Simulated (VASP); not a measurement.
# Hg4Pt (Im-3m) in VASP: notebook, part 2 of 2

VASP 6.6.1.

## (3) Single point, PBEsol (25.63 Å³/atom)

This run uses another cell than the first one, of 25.63 Å³/atom.

Input file INCAR:

```
SYSTEM = Hg4Pt
  PREC = Accurate
  ENCUT = 520
  EDIFF = 1E-6
  ISMEAR = 0
  SIGMA = 0.1
  LREAL = .FALSE.
  LASPH = .TRUE.
  NELM = 100
  ALGO = Fast
  ISIF = 2
  LWAVE = .FALSE.
  LCHARG = .FALSE.
  GGA = PS
  NBANDS = 37
```

Input file KPOINTS:

```
Automatic mesh
0
G
  8 8 8
  0 0 0
```

Input file POSCAR:

```
Hg4Pt
1.0
   -3.1760113830      3.1760113830      3.1760113830
    3.1760113830     -3.1760113830      3.1760113830
    3.1760113830      3.1760113830     -3.1760113830
Hg Pt
4 1
Direct
    0.5000000000      0.5000000000      0.5000000000
    0.5000000000      0.0000000000      0.0000000000
    0.0000000000      0.0000000000      0.5000000000
    0.0000000000      0.5000000000      0.0000000000
    0.0000000000      0.0000000000      0.0000000000
```

Potentials or basis: VASP PAW PBE potentials, release 64 (Hg, Pt).

Command:

```bash
$ cat potpaw_PBE.64/Hg/POTCAR potpaw_PBE.64/Pt/POTCAR > POTCAR
$ mpirun -np 1 vasp_std > vasp.out
```

OUTCAR:

```text
SYSTEM = Hg4Pt
   PREC = Accurate
   ENCUT = 520
   EDIFF = 1E-6
   ISMEAR = 0
   LREAL = .FALSE.
   LASPH = .TRUE.
   NELM = 100
   ISIF = 2
   GGA = PS

 ion  position               nearest neighbor table
   1  0.500  0.500  0.500-   5 2.75   5 2.75   4 3.18   2 3.18   2 3.18   4 3.18   3 3.18   3 3.18

   2  0.500  0.000  0.000-   5 2.75   5 2.75   4 3.18   1 3.18   1 3.18   3 3.18   3 3.18   4 3.18

   3  0.000  0.000  0.500-   5 2.75   5 2.75   4 3.18   1 3.18   2 3.18   4 3.18   2 3.18   1 3.18

   4  0.000  0.500  0.000-   5 2.75   5 2.75   3 3.18   1 3.18   2 3.18   3 3.18   1 3.18   2 3.18

   5  0.000  0.000  0.000-   1 2.75   2 2.75   3 2.75   4 2.75   3 2.75   4 2.75   2 2.75   1 2.75

  LATTYP: Found a body centered cubic cell.
 ALAT       =     6.3520227660

  Lattice vectors:

 A1 = (  -3.1760113830,   3.1760113830,   3.1760113830)
 A2 = (   3.1760113830,  -3.1760113830,   3.1760113830)
 A3 = (   3.1760113830,   3.1760113830,  -3.1760113830)

Analysis of symmetry for initial positions (statically):
=====================================================================
 Subroutine PRICEL returns:
 Original cell was already a primitive cell.

 Routine SETGRP: Setting up the symmetry group for a
 body centered cubic supercell.

 Subroutine GETGRP returns: Found 48 space group operations
 (whereof 48 operations were pure point group operations)
 out of a pool of 48 trial point group operations.

The static configuration has the point symmetry O_h .

Analysis of symmetry for dynamics (positions and initial velocities):
=====================================================================
 Subroutine PRICEL returns:
 Original cell was already a primitive cell.

 Routine SETGRP: Setting up the symmetry group for a
 body centered cubic supercell.

 Subroutine GETGRP returns: Found 48 space group operations
 (whereof 48 operations were pure point group operations)
 out of a pool of 48 trial point group operations.

The dynamic configuration has the point symmetry O_h .

 Subroutine INISYM returns: Found 48 space group operations
 (whereof 48 operations are pure point group operations),
 and found     1 'primitive' translations

----------------------------------------------------------------------------------------

                                     Primitive cell

  volume of cell :     128.1463

  direct lattice vectors                    reciprocal lattice vectors
    -3.176011383  3.176011383  3.176011383     0.000000000  0.157430166  0.157430166
     3.176011383 -3.176011383  3.176011383     0.157430166  0.000000000  0.157430166
     3.176011383  3.176011383 -3.176011383     0.157430166  0.157430166  0.000000000

  length of vectors
     5.501013081  5.501013081  5.501013081     0.222639876  0.222639876  0.222639876

  position of ions in fractional coordinates (direct lattice)
     0.500000000  0.500000000  0.500000000
     0.500000000  0.000000000  0.000000000
     0.000000000  0.000000000  0.500000000
     0.000000000  0.500000000  0.000000000
     0.000000000  0.000000000  0.000000000

  ion indices of the primitive-cell ions
   primitive index   ion index
                 1           1
                 2           2
                 3           3
                 4           4
[... 30 lines left out ...]
  0.000000  0.000000  0.000000      1.000000
  0.125000  0.000000  0.000000     12.000000
  0.250000  0.000000  0.000000     12.000000
  0.375000  0.000000  0.000000     12.000000
  0.500000  0.000000  0.000000      6.000000
  0.125000  0.125000  0.000000     24.000000
[... 16 lines left out ...]
 -0.250000  0.250000  0.250000      6.000000
 -0.375000  0.375000  0.250000     24.000000
 [... further k-points ...]
   k-points           NKPTS =     29   k-points in BZ     NKDIM =     29   number of bands    NBANDS=     37
   number of dos      NEDOS =    301   number of ions     NIONS =      5
   total plane-waves  NPLWV =  74088
   dimension x,y,z NGX =    42 NGY =   42 NGZ =   42
   dimension x,y,z NGXF=    84 NGYF=   84 NGZF=   84
   ions per type =               4   1
   NGX,Y,Z   is equivalent  to a cutoff of  12.69, 12.69, 12.69 a.u.
   NGXF,Y,Z  is equivalent  to a cutoff of  25.39, 25.39, 25.39 a.u.
 SYSTEM =  Hg4Pt
   PREC   = accura    normal or accurate (medium, high low for compatibility)
   ISTART =      0    job   : 0-new  1-cont  2-samecut
   ICHARG =      2    charge: 1-file 2-atom 10-const
   ISPIN  =      1    spin polarized calculation?
   LNONCOLLINEAR =      F non collinear calculations
   LSORBIT =      F    spin-orbit coupling
   LASPH  =      T    aspherical Exc in radial PAW
   ENCUT  =  520.0 eV  38.22 Ry    6.18 a.u.  10.23 10.23 10.23*2*pi/ulx,y,z
   NELM   =    100;   NELMIN=  2; NELMDL= -5     # of ELM steps
   EDIFF  = 0.1E-05   stopping-criterion for ELM
   LREAL  =      F    real-space projection
   EDIFFG = 0.1E-04   stopping-criterion for IOM
   NSW    =      0    number of steps for IOM
   IBRION =     -1    ionic relax: 0-MD 1-quasi-New 2-CG
   NFREE  =      0    steps in history (QN), initial steepest desc. (CG)
   ISIF   =      2    stress and relaxation
   ISYM   =      2    0-nonsym 1-usesym 2-fastsym
   POTIM  = 0.5000    time-step for ionic-motion
   TEBEG  =    0.0;   TEEND  =   0.0 temperature during run
   PSTRESS=    0.0 pullay stress
   NELECT =      58.0000    total number of electrons
   NUPDOWN=      -1.0000    fix difference up-down
   EMIN   =  10.00;   EMAX   =-10.00  energy-range for DOS
   EFERMI =   0.00;   METHOD = LEGACY
   ISMEAR =     0;   SIGMA  =   0.10  broadening in eV -4-tet -1-fermi 0-gaus
   EFERMI_NEDOS =   21; number of points for ismear=-14 and -15
   IALGO  =     68    algorithm
   IMIX   =      4    mixing-type and parameters
     AMIX     =   0.40;   BMIX     =  1.00
     AMIX_MAG =   1.60;   BMIX_MAG =  1.00
  volume/ion in A,a.u.               =      25.63       172.95
  Fermi-wavevector in a.u.,A,eV,Ry     =   1.256943  2.375277 21.495909  1.579905
  Thomas-Fermi vector in A             =   2.390626
   LORBIT       =      0    0 simple, 1 ext, 2 COOP (PROOUT), +10 PAW based schemes
   GGA     = PS    functional components
   LHFCALC =     F    Hartree Fock is set to
   AEXX    =    0.0000 exact exchange contribution
   IVDW    =     0    specifies the selected vdW correction
   LEPSILON=     F    determine dielectric tensor
   LRPA    =     F    only Hartree local field effects (RPA)
 non-spin polarized calculation
 RMM-DIIS sequential band-by-band and
 Gauss-broadening in eV      SIGMA  =   0.10
  energy-cutoff  :      520.00
  volume of cell :      128.15
 maximum number of plane-waves:      3468
 NGX is ok and might be reduce to    42
   NGX = 21   NGY = 21   NGZ = 21

 number of electron      57.9999988 magnetization

 Free energy of the ion-electron system (eV)
  ---------------------------------------------------
  ext. energy  EPLUGINS =         0.00000000
  ---------------------------------------------------
  free energy    TOTEN  =        -9.74376138 eV

  energy without entropy =       -9.73765011  energy(sigma->0) =       -9.74070575

 E-fermi :   2.7806     XC(G=0): -10.3724

 val. band max:        2.7127132574   @ k =   0.0000   0.0000   0.0000
 cond. band min:       2.8137117734   @ k =   0.1250   0.0000   0.0000
 fundamental gap:      0.1009985160
 Fermi energy:         2.7806499806

 k-point     1 :       0.0000    0.0000    0.0000
  band No.  band energies     occupation
      1      -6.4601      2.00000
      2      -5.3100      2.00000
      3      -5.3100      2.00000
      4      -5.2023      2.00000
      5      -5.2023      2.00000
      6      -5.2023      2.00000
[... 949 lines left out ...]
     36      10.1648      0.00000
     37      10.4326      0.00000

 [... further k-points ...]

------------------------ aborting loop because EDIFF is reached ----------------------------------------

  FORCE on cell =-STRESS in cart. coord.  units (eV):
  Direction    XX          YY          ZZ          XY          YZ          ZX
  --------------------------------------------------------------------------------------
  -------------------------------------------------------------------------------------
  Total       -2.9027837     -2.9027837     -2.9027837      0.0000000      0.0000000     -0.0000000
  in kB      -36.2926861    -36.2926861    -36.2926861      0.0000000      0.0000000     -0.0000000
  external PRESSURE =     -36.2926861 kB  Pullay stress =       0.0000000 kB

 VOLUME and BASIS-vectors are now :
 -----------------------------------------------------------------------------
  energy-cutoff  :      520.00
  volume of cell :      128.15
      direct lattice vectors                 reciprocal lattice vectors
    -3.176011383  3.176011383  3.176011383     0.000000000  0.157430166  0.157430166
     3.176011383 -3.176011383  3.176011383     0.157430166  0.000000000  0.157430166
     3.176011383  3.176011383 -3.176011383     0.157430166  0.157430166  0.000000000

 POSITION                                       TOTAL-FORCE (eV/Angst)
 -----------------------------------------------------------------------------------
      1.58801      1.58801      1.58801        -0.000000      0.000000     -0.000000
     -1.58801      1.58801      1.58801         0.000000     -0.000000     -0.000000
      1.58801      1.58801     -1.58801         0.000000     -0.000000      0.000000
      1.58801     -1.58801      1.58801         0.000000      0.000000      0.000000
      0.00000      0.00000      0.00000        -0.000000      0.000000     -0.000000
 -----------------------------------------------------------------------------------
    total drift:                               -0.000000     -0.000000      0.000000

  FREE ENERGIE OF THE ION-ELECTRON SYSTEM (eV)
  ---------------------------------------------------
  free  energy   TOTEN  =        -9.7437613809 eV

  energy  without entropy=       -9.7376501114  energy(sigma->0) =       -9.74070575
```

stdout:

```text
POSCAR found type information on POSCAR HgPt
 POSCAR found :  2 types and       5 ions
 scaLAPACK will be used
 -----------------------------------------------------------------------------
|                                                                             |
|                                                                             |
|     You enforced a specific xc type in the INCAR file but a different       |
|     I HOPE YOU KNOW WHAT YOU ARE DOING!                                     |
|                                                                             |
 -----------------------------------------------------------------------------

 LDA part: xc-table for (Slater+PW92), standard interpolation
 POSCAR, INCAR and KPOINTS ok, starting setup
 FFT: planning ... GRIDC
 FFT: planning ... GRID_SOFT
 FFT: planning ... GRID
 WAVECAR not read
 entering main loop
```

Wall time 77 s (1 thread of Intel Xeon 6975P-C (Granite Rapids), shared host); peak memory 0.31 GiB.

What came out:

* Free energy: -9.7438 eV
* Pressure: -3.6 GPa
* Band gap on the k mesh: zero (bands 29 and 30 overlap by 0.60 eV)

Caveat: the cell stands under tension; the PAW data sets were made with another functional, which shifts forces and pressure a little; spin-orbit coupling is left out, which moves the levels of the heavy elements.

The gap in the log of VASP goes by the Fermi energy; the results here count the filled bands.